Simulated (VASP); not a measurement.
# KF: band edges, masses and strain, part 3 of 8

Aim: the gap of KF, the masses at its band edges and their response to strain. The start is a cell from a database of measured crystal structures.

VASP 6.6.1, plane waves and PAW; the level of theory is named at each step.

Still holding for the runs below: LASPH is switched on together with spin-orbit coupling, so the change from the scalar run holds both.

So far, least gap on mesh and path (eV): step 3 (bands on a dense mesh, PBE) 6.17; step 5 (bands with spin-orbit coupling, PBE, spin-orbit coupling) 6.14.

## Step 6: Effective masses with spin-orbit coupling

Level of this step: PBE, spin-orbit coupling; plane waves and PAW (K_sv, F) (VASP).

The masses are taken again with the coupling, at the edges of the step before.

File INCAR:

```
SYSTEM = KF
PREC = Accurate
ENCUT = 520
EDIFF = 1E-08
NELM = 100
ISMEAR = 0
SIGMA = 0.02
LREAL = .FALSE.
ALGO = Normal
GGA = PE
LNONCOLLINEAR = .TRUE.
MAGMOM = 0 0 0 0 0 0
NBANDS = 28
GGA_COMPAT = .FALSE.
LASPH = .TRUE.
LSORBIT = .TRUE.
LORBIT = 11
LWAVE = .FALSE.
LCHARG = .FALSE.
KPAR = 4
```

File POSCAR:

```
KF
1.0
    0.0000000000      2.6718500000      2.6718500000
    2.6718500000      0.0000000000      2.6718500000
    2.6718500000      2.6718500000      0.0000000000
K F
1 1
Direct
    0.0000000000      0.0000000000      0.0000000000
    0.5000000000      0.5000000000      0.5000000000
```

File KPOINTS:

```
Automatic mesh
0
Gamma
10 10 10
0 0 0
```

File KPOINTS_OPT:

```
points round the band edges
26
Reciprocal
  0.0000000000   0.0000000000   0.0000000000 1
  0.0000000000   0.0000000000   0.0000000000 1
  0.0000000000  -0.0034019051  -0.0034019051 1
  0.0000000000   0.0034019051   0.0034019051 1
 -0.0034019051   0.0000000000  -0.0034019051 1
  0.0034019051   0.0000000000   0.0034019051 1
 -0.0034019051  -0.0034019051   0.0000000000 1
  0.0034019051   0.0034019051   0.0000000000 1
  0.0000000000  -0.0127571440  -0.0127571440 1
  0.0000000000   0.0127571440   0.0127571440 1
 -0.0127571440   0.0000000000  -0.0127571440 1
  0.0127571440   0.0000000000   0.0127571440 1
 -0.0127571440  -0.0127571440   0.0000000000 1
  0.0127571440   0.0127571440   0.0000000000 1
  0.0000000000  -0.0034019051  -0.0034019051 1
  0.0000000000   0.0034019051   0.0034019051 1
 -0.0034019051   0.0000000000  -0.0034019051 1
  0.0034019051   0.0000000000   0.0034019051 1
 -0.0034019051  -0.0034019051   0.0000000000 1
  0.0034019051   0.0034019051   0.0000000000 1
  0.0000000000  -0.0127571440  -0.0127571440 1
  0.0000000000   0.0127571440   0.0127571440 1
 -0.0127571440   0.0000000000  -0.0127571440 1
  0.0127571440   0.0000000000   0.0127571440 1
 -0.0127571440  -0.0127571440   0.0000000000 1
  0.0127571440   0.0127571440   0.0000000000 1
```

Potentials, in the order of the species: K_sv and F (PBE family, release 64).

The run is started by

```bash
> mpirun -np 4 vasp_ncl
```

What it wrote:

```text
[... set-up lines as in an earlier step ...]
 entering main loop
       N       E                     dE             d eps       ncg     rms          rms(c)
[... 12 cycles as in an earlier step ...]
DAV:  13    -0.829424281367E+01   -0.12281E-05   -0.42887E-06  3360   0.219E-02    0.277E-03
DAV:  14    -0.829424322730E+01   -0.41363E-06   -0.75360E-07  3336   0.665E-03    0.179E-03
DAV:  15    -0.829424324441E+01   -0.17113E-07   -0.36543E-07  2788   0.496E-03    0.568E-04
DAV:  16    -0.829424322884E+01    0.15576E-07   -0.47169E-09  2604   0.648E-04    0.202E-04
DAV:  17    -0.829424323206E+01   -0.32194E-08   -0.18146E-09  2004   0.368E-04
   1 F= -.82942432E+01 E0= -.82942432E+01  d E =-.327089E-32  mag=    -0.0000     0.0000    -0.0000
 Start KPOINTS_OPT (optional k-point list driver)
k-point batch [1-26\26]
       N       E                     dE             ncg
DAV:   1    -0.111959924491E+04   -0.12249E+04     1456
DAV:   2    -0.469212272830E+04   -0.35725E+04     1732
DAV:   3    -0.489810934407E+04   -0.20599E+03     2020
DAV:   4    -0.491335349335E+04   -0.15244E+02     1888
DAV:   5    -0.491343741825E+04   -0.83925E-01     1672
DAV:   6    -0.491343854530E+04   -0.11270E-02     1964
DAV:   7    -0.491343854845E+04   -0.31478E-05     1732
DAV:   8    -0.491343854847E+04   -0.28134E-07     1568
DAV:   9    -0.491343854848E+04   -0.18954E-08     1064
```

It took 64 s on 4 MPI ranks of AMD EPYC 7R43, shared host; peak memory 1.2 GiB; 4.1 min of CPU time.

Parts of OUTCAR (step 6):

```text
   NELECT =      16.0000    total number of electrons

 E-fermi :  -2.6235

 k-point     1 :       0.0000    0.0000    0.0000
  band No.  band energies     occupation
    ...
     12      -2.8466      1.00000
     13      -2.7837      1.00000
     14      -2.7837      1.00000
     15      -2.7837      1.00000
     16      -2.7837      1.00000
     17       3.3612      0.00000
     18       3.3612      0.00000
     19       7.8733      0.00000
     20       7.8733      0.00000
     21       7.8733      0.00000
    ...

  Total        0.3384271      0.3384271      0.3384271      0.0000000      0.0000000      0.0000000
  in kB       14.2137761     14.2137761     14.2137761      0.0000000      0.0000000      0.0000000
  external PRESSURE =      14.2137761 kB  Pullay stress =       0.0000000 kB

 POSITION                                       TOTAL-FORCE (eV/Angst)
 -----------------------------------------------------------------------------------
      0.00000      0.00000      0.00000         0.000000     -0.000000      0.000000
      2.67185      2.67185      2.67185        -0.000000      0.000000     -0.000000
 -----------------------------------------------------------------------------------
    total drift:                                0.000000      0.000000      0.000000

  FREE ENERGIE OF THE ION-ELECTRON SYSTEM (eV)
  ---------------------------------------------------
  free  energy   TOTEN  =        -8.2942432321 eV

  energy  without entropy=       -8.2942432321  energy(sigma->0) =       -8.29424323

 magnetization (x)
# of ion       s       p       d       tot
------------------------------------------
    1        0.000   0.000   0.000   0.000
    2        0.000   0.000   0.000   0.000
--------------------------------------------------
tot          0.000   0.000   0.000   0.000

 magnetization (y)
# of ion       s       p       d       tot
------------------------------------------
    1       -0.000   0.000  -0.000  -0.000
    2        0.000   0.000   0.000   0.000
--------------------------------------------------
tot         -0.000   0.000  -0.000  -0.000

 magnetization (z)
# of ion       s       p       d       tot
------------------------------------------
    1        0.000   0.000   0.000   0.000
    2        0.000  -0.000   0.000  -0.000
--------------------------------------------------
tot          0.000  -0.000   0.000   0.000

[... 10 parts as in an earlier step ...]

[... 8 further parts left out ...]
```

Numbers from this step:

* SCF cycles: 17
* Fermi energy: -2.623 eV
* pressure: 1.421 GPa

The spin moment in the PAW sphere vanishes on all atoms.

On-site spin-orbit energy by atom:

```tsv
atom	on-site spin-orbit energy (eV)
K1	-0.0080
F2	-0.0004
```

Central differences; holes have negative curvature. Effective masses along the Cartesian axes:

```tsv
edge	band from the gap	direction	step (Å⁻¹)	mass (electron masses)
VBM	-1	x	0.008	-14.83
VBM	-2	x	0.008	-14.83
VBM	-3	x	0.008	-1.526
VBM	-4	x	0.008	-1.526
VBM	-1	y	0.008	-14.83
VBM	-2	y	0.008	-14.83
VBM	-3	y	0.008	-1.526
VBM	-4	y	0.008	-1.526
VBM	-1	z	0.008	-14.83
VBM	-2	z	0.008	-14.83
VBM	-3	z	0.008	-1.526
VBM	-4	z	0.008	-1.526
VBM	-1	x	0.03	-15.29
VBM	-2	x	0.03	-15.29
VBM	-3	x	0.03	-1.545
VBM	-4	x	0.03	-1.545
VBM	-1	y	0.03	-15.29
VBM	-2	y	0.03	-15.29
VBM	-3	y	0.03	-1.545
VBM	-4	y	0.03	-1.545
VBM	-1	z	0.03	-15.29
VBM	-2	z	0.03	-15.29
VBM	-3	z	0.03	-1.545
VBM	-4	z	0.03	-1.545
CBM	1	x	0.008	0.5417
CBM	2	x	0.008	0.5417
CBM	1	y	0.008	0.5417
CBM	2	y	0.008	0.5417
CBM	1	z	0.008	0.5417
CBM	2	z	0.008	0.5417
CBM	1	x	0.03	0.5461
CBM	2	x	0.03	0.5461
CBM	1	y	0.03	0.5461
CBM	2	y	0.03	0.5461
CBM	1	z	0.03	0.5461
CBM	2	z	0.03	0.5461
```

(Part 3 of 8 ends here.)

[Lines on the potential files, build, host, timing and source positions are cut from VASP's logs without a mark.]

[Logs are printed without paths, hosts, clocks, repeated set-up lines and the standing remarks that a program may print on its own settings, such as how far it seeks lower states.]

[Hosts, paths, dates, database ids (printed as entryN), source tags and the programs' standing remarks are cut or masked in the printed files.]

[In band tables of VASP the shares of atoms and orbitals are scaled to a sum of 1 inside the atoms' spheres.]
